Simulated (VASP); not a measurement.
Consider the following.

Space group Fm-3m (No. 225); a = b = c = 4.917 Å, α = β = γ = 90.00°

```
atom  site  symmetry       x       y       z
----  ----  --------  ------  ------  ------
Eu      4a      m-3m  0.0000  0.0000  0.0000
O       4b      m-3m  0.5000  0.5000  0.5000
```
(The calculation used a cell of 2 atoms; values per cell refer to that cell.)

The numbers are results of SCAN meta-GGA, VASP's PBE PAW potentials (set 64) (plane waves; VASP 6.6.1), not measurements. Run with 520 eV cut-off, 9×9×9 Γ-centred mesh, Gaussian smearing of 0.050 eV, potentials Eu_2 O.

The 4f electrons are frozen in the core of the lanthanide potential, so 4f levels, which can set the real gap, and their magnetism are missing.

### Question
Give the energy at these volumes per atom, relative to the lowest: 13.91, 14.35, 14.80, 15.24, 15.68 Å³.

### Answer
26.0, 6.8, 0.0, 3.3, 15.5 meV/atom. A third-order Birch-Murnaghan fit gives B0 = 121 GPa and B0′ = 4.8.

Measured: a 5.127 Å at 10 K (computed value off by -4.1 %), as given by Steeneken et al., (2012), arXiv:1203.6771. The calculation is for a static lattice, while the measured a holds thermal and zero-point effects, which are part of the difference.

The compound is EuO in the rock salt structure. It was relaxed first, which changed the volume by -12 %.
